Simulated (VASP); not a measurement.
# BPt3 (P6_3/mmc) in VASP: further runs, part 2 of 2

VASP 6.6.1.

**3. Single point, r2SCAN**

This run uses another cell than the first one, of 15.28 Å³/atom, 1.025 times its volume.

File POSCAR:

```
BPt3
1.0
    7.1572418298      0.0000000000      0.0000000000
   -3.5786209149      6.1983532456      0.0000000000
    0.0000000000      0.0000000000      2.7552460000
B Pt
2 6
Direct
    0.6666666700      0.3333333300      0.2500000000
    0.3333333300      0.6666666700      0.7500000000
    0.3948190000      0.1974095000      0.7500000000
    0.8025905000      0.1974095000      0.7500000000
    0.8025905000      0.6051810000      0.7500000000
    0.6051810000      0.8025905000      0.2500000000
    0.1974095000      0.8025905000      0.2500000000
    0.1974095000      0.3948190000      0.2500000000
```

File INCAR.step1:

```
PREC = Accurate
ENCUT = 520
ISMEAR = 0
SIGMA = 0.1
LREAL = False
LASPH = True
NELM = 100
NBANDS = 43
GGA = PE
ALGO = Normal
EDIFF = 1E-4
LWAVE = True
LCHARG = False
```

File INCAR.step2:

```
PREC = Accurate
ENCUT = 520
EDIFF = 1E-6
ISMEAR = 0
SIGMA = 0.1
LREAL = False
LASPH = True
NELM = 100
ALGO = Normal
ISIF = 2
LWAVE = False
LCHARG = False
METAGGA = R2SCAN
LMIXTAU = True
NBANDS = 43
ISTART = 1
```

File KPOINTS:

```
Automatic mesh
0
Gamma
  3 3 6
```

Potentials or basis: VASP PAW PBE potentials, release 64 (B, Pt).

On the command line:

```bash
$ cat potpaw_PBE.64/B/POTCAR potpaw_PBE.64/Pt/POTCAR > POTCAR
$ cp INCAR.step1 INCAR
$ mpirun -np 1 vasp_std > vasp.out
$ cp INCAR.step2 INCAR
$ mpirun -np 1 vasp_std > vasp.out
```

OUTCAR:

```text
PREC = Accurate
   ENCUT = 520
   EDIFF = 1E-6
   ISMEAR = 0
   LREAL = False
   LASPH = True
   NELM = 100
   ISIF = 2
   METAGGA = R2SCAN
   ISTART = 1

 ion  position               nearest neighbor table
   1  0.667  0.333  0.250-   4 2.18   4 2.18   5 2.18   5 2.18   3 2.18   3 2.18
   2  0.333  0.667  0.750-   7 2.18   7 2.18   8 2.18   8 2.18   6 2.18   6 2.18
   3  0.395  0.197  0.750-   1 2.18   1 2.18   7 2.81   7 2.81   8 2.81   8 2.81   5 2.92   4 2.92

[... 762 lines left out ...]
  Total       -3.1123692     -3.1123692     -5.7447200      0.0000000     -0.0000000      0.0000000
  in kB      -40.7961607    -40.7961607    -75.3003599      0.0000000     -0.0000000      0.0000000
  external PRESSURE =     -52.2975605 kB  Pullay stress =       0.0000000 kB

 VOLUME and BASIS-vectors are now :
 -----------------------------------------------------------------------------
  energy-cutoff  :      520.00
  volume of cell :      122.23
      direct lattice vectors                 reciprocal lattice vectors
     7.157241830  0.000000000  0.000000000     0.139718627  0.080666587  0.000000000
    -3.578620915  6.198353246  0.000000000     0.000000000  0.161333174  0.000000000
     0.000000000  0.000000000  2.755246000     0.000000000  0.000000000  0.362943998

 POSITION                                       TOTAL-FORCE (eV/Angst)
 -----------------------------------------------------------------------------------
      3.57862      2.06612      0.68881         0.000000      0.000000      0.000000
     -0.00000      4.13224      2.06643         0.000000      0.000000      0.000000
      2.11936      1.22361      2.06643         0.206576      0.119267     -0.000000
      5.03788      1.22361      2.06643        -0.206576      0.119267      0.000000
      3.57862      3.75113      2.06643         0.000000     -0.238533      0.000000
      1.45926      4.97474      0.68881        -0.206576     -0.119267      0.000000
     -1.45926      4.97474      0.68881         0.206576     -0.119267      0.000000
      0.00000      2.44723      0.68881         0.000000      0.238533      0.000000
 -----------------------------------------------------------------------------------
    total drift:                               -0.000003      0.000002      0.000000

  FREE ENERGIE OF THE ION-ELECTRON SYSTEM (eV)
  ---------------------------------------------------
  free  energy   TOTEN  =      -324.1316954087 eV

  energy  without entropy=     -324.0998698063  energy(sigma->0) =     -324.11578261
```

OSZICAR.step1:

```text
N       E                     dE             d eps       ncg     rms          rms(c)
DAV:   1     0.390783416068E+03    0.39078E+03   -0.33101E+04  1032   0.146E+03
DAV:   2    -0.380037953035E+02   -0.42879E+03   -0.40364E+03  1173   0.311E+02
DAV:   3    -0.549096054708E+02   -0.16906E+02   -0.16342E+02  1133   0.578E+01
DAV:   4    -0.552284788959E+02   -0.31887E+00   -0.31663E+00  1242   0.776E+00
DAV:   5    -0.552359057047E+02   -0.74268E-02   -0.74231E-02  1206   0.118E+00    0.317E+01
DAV:   6    -0.506316934679E+02    0.46042E+01   -0.23486E+01  1140   0.245E+01    0.137E+01
DAV:   7    -0.504026845374E+02    0.22901E+00   -0.19958E+00  1121   0.693E+00    0.823E+00
DAV:   8    -0.503563845253E+02    0.46300E-01   -0.16790E-01  1135   0.171E+00    0.104E+00
DAV:   9    -0.503444658844E+02    0.11919E-01   -0.36293E-02  1120   0.954E-01    0.183E-01
DAV:  10    -0.503446648638E+02   -0.19898E-03   -0.38880E-03  1148   0.256E-01    0.705E-02
DAV:  11    -0.503446721977E+02   -0.73339E-05   -0.13152E-04   799   0.529E-02
   1 F= -.50344672E+02 E0= -.50328267E+02  d E =-.328112E-01
```

Wall time 3.7 min (1 thread of Intel Xeon 6975P-C, shared host); peak memory 0.27 GiB.

Results:

```yaml
Free_energy: -324.1317 eV
Pressure: -5.2 GPa
Largest_force: 0.239 eV/Å
Band_gap_on_the_k_mesh: none (metal or under the smearing width)
```

Forces in eV/Å, atoms in the order of the input:
```
B    0.000  0.000  0.000
B    0.000  0.000  0.000
Pt   0.207  0.119  0.000
Pt  -0.207  0.119  0.000
Pt   0.000 -0.239  0.000
Pt  -0.207 -0.119  0.000
Pt   0.207 -0.119  0.000
Pt   0.000  0.239  0.000
```

Levels at points of the mesh, in eV from the Fermi level:
```csv
k point,band 31,band 32,band 33,band 34,band 35,band 36
"(0.00, 0.00, 0.00)",-0.54,-0.54,-0.35,-0.35,-0.22,-0.16
"(0.00, 0.00, 0.50)",-0.22,-0.22,1.31,1.31,1.31,1.31
```

Caveat: the k mesh is coarse (spacing up to 0.38 Å⁻¹), so the values aren't converged; the PAW data sets were made with another functional, which shifts forces and pressure a little. The run has no spin-orbit coupling, so splittings on Pt are missing.

**4. Relaxation of cell and atoms, r2SCAN**

This run uses another cell than the first one, of 15.28 Å³/atom, 1.025 times its volume.

POSCAR is that of step 3.

File INCAR.step1:

```
  PREC = Accurate
  ENCUT = 600
  ISMEAR = 0
  SIGMA = 0.1
  LREAL = False
  LASPH = True
  NELM = 100
  GGA = PE
  ALGO = Normal
  EDIFF = 1E-4
  LWAVE = True
  LCHARG = False
```

File INCAR.step2:

```
  PREC = Accurate
  ENCUT = 600
  EDIFF = 1E-6
  ISMEAR = 0
  SIGMA = 0.1
  LREAL = False
  LASPH = True
  NELM = 100
  ALGO = Normal
  ISIF = 3
  LWAVE = False
  LCHARG = False
  METAGGA = R2SCAN
  LMIXTAU = True
  IBRION = 2
  NSW = 90
  EDIFFG = -0.04
  ISTART = 1
```

KPOINTS is that of step 3.

On the command line:

```bash
$ cat potpaw_PBE.64/B/POTCAR potpaw_PBE.64/Pt/POTCAR > POTCAR
$ cp INCAR.step1 INCAR
$ mpirun -np 1 vasp_std > vasp.out
$ cp INCAR.step2 INCAR
$ mpirun -np 1 vasp_std > vasp.out
```

Run time: 11 min. Hardware: 1 thread of Intel Xeon 6975P-C, shared host; peak memory 0.35 GiB.

It converged, with:

* Free energy: -324.1810 eV
* Relaxed volume: 14.95 Å³/atom
* Relaxed cell: a = 7.116 Å, b = 7.116 Å, c = 2.726 Å, α = 90.00°, β = 90.00°, γ = 120.00°
* Space group after relaxing (to 0.05 Å): P6_3/mmc (No. 194)
* Energy gained by relaxing: 6.5 meV/atom
* Ionic steps: 3
* Pressure after relaxing: 0.0 GPa
* Largest force after relaxing: 0.007 eV/Å
* Band gap on the k mesh: none (metal or under the smearing width)

Forces on the atoms (eV/Å):
```
B    0.000  0.000  0.000
B    0.000  0.000  0.000
Pt   0.006  0.004  0.000
Pt  -0.006  0.004  0.000
Pt   0.000 -0.007  0.000
Pt  -0.006 -0.004  0.000
Pt   0.006 -0.004  0.000
Pt   0.000  0.007  0.000
```

Stress tensor (GPa, compression positive):
```
 0.18  0.00  0.00
 0.00  0.18  0.00
 0.00  0.00 -0.41
```

The path:
```
step  energy change (eV)  largest force (eV/Å)  pressure (GPa)  volume (Å³)
   1              0.0000                0.2386           -5.18       122.23
   2              0.2301                0.6279           14.38       113.68
   3             -0.0523                0.0074           -0.02       119.56
```

Final structure:
```yaml
crystal:
  lattice:
    - [7.11646, 0.00000, 0.00000]
    - [-3.55823, 6.16304, 0.00000]
    - [0.00000, 0.00000, 2.72610]
  atoms:
    - { symbol: B, position: [0.66667, 0.33333, 0.25000] }
    - { symbol: B, position: [0.33333, 0.66667, 0.75000] }
    - { symbol: Pt, position: [0.39537, 0.19768, 0.75000] }
    - { symbol: Pt, position: [0.80232, 0.19768, 0.75000] }
    - { symbol: Pt, position: [0.80232, 0.60463, 0.75000] }
    - { symbol: Pt, position: [0.60463, 0.80232, 0.25000] }
    - { symbol: Pt, position: [0.19768, 0.80232, 0.25000] }
    - { symbol: Pt, position: [0.19768, 0.39537, 0.25000] }
```

Levels at points of the mesh, in eV from the Fermi level:
```csv
k point,band 30,band 31,band 32,band 33,band 34,band 35,band 36,band 37
"(0.00, 0.00, 0.00)",-1.42,-0.54,-0.54,-0.41,-0.41,-0.24,-0.16,0.04
"(0.00, 0.00, 0.50)",-0.32,-0.24,-0.24,1.33,1.33,1.33,1.33,1.52
```

Caveat: the k mesh is coarse (spacing up to 0.38 Å⁻¹), so the values aren't converged; the PAW data sets were made with another functional, which shifts forces and pressure a little. Spin-orbit coupling is left out, which matters for the levels of Pt.

**5. The runs side by side**

| task | cell | cutoff (eV) | gap on the mesh (eV) | pressure (GPa) | largest force (eV/Å) |
| --- | --- | --- | --- | --- | --- |
| single point | P6_3/mmc, 14.91 Å³/atom | 520 | none | 0.7 | 0.05 |
| single point | P6_3/mmc, 15.28 Å³/atom | 520 | none | -5.2 | 0.24 |
| relaxation of cell and atoms | relaxed | 600 | none | 0.0 | 0.01 |

Alike in all rows: level r2SCAN; potentials or basis VASP PAW PBE potentials, release 64 (B, Pt); no spin polarisation; k mesh 3 × 3 × 6; smearing gaussian 0.1 eV; the mesh is coarse, so values aren't converged.

Caveats: all runs use coarse meshes; the PAW data sets were made with another functional, which shifts forces and pressure a little.

Absolute energies hang on the potentials; compare differences alone.
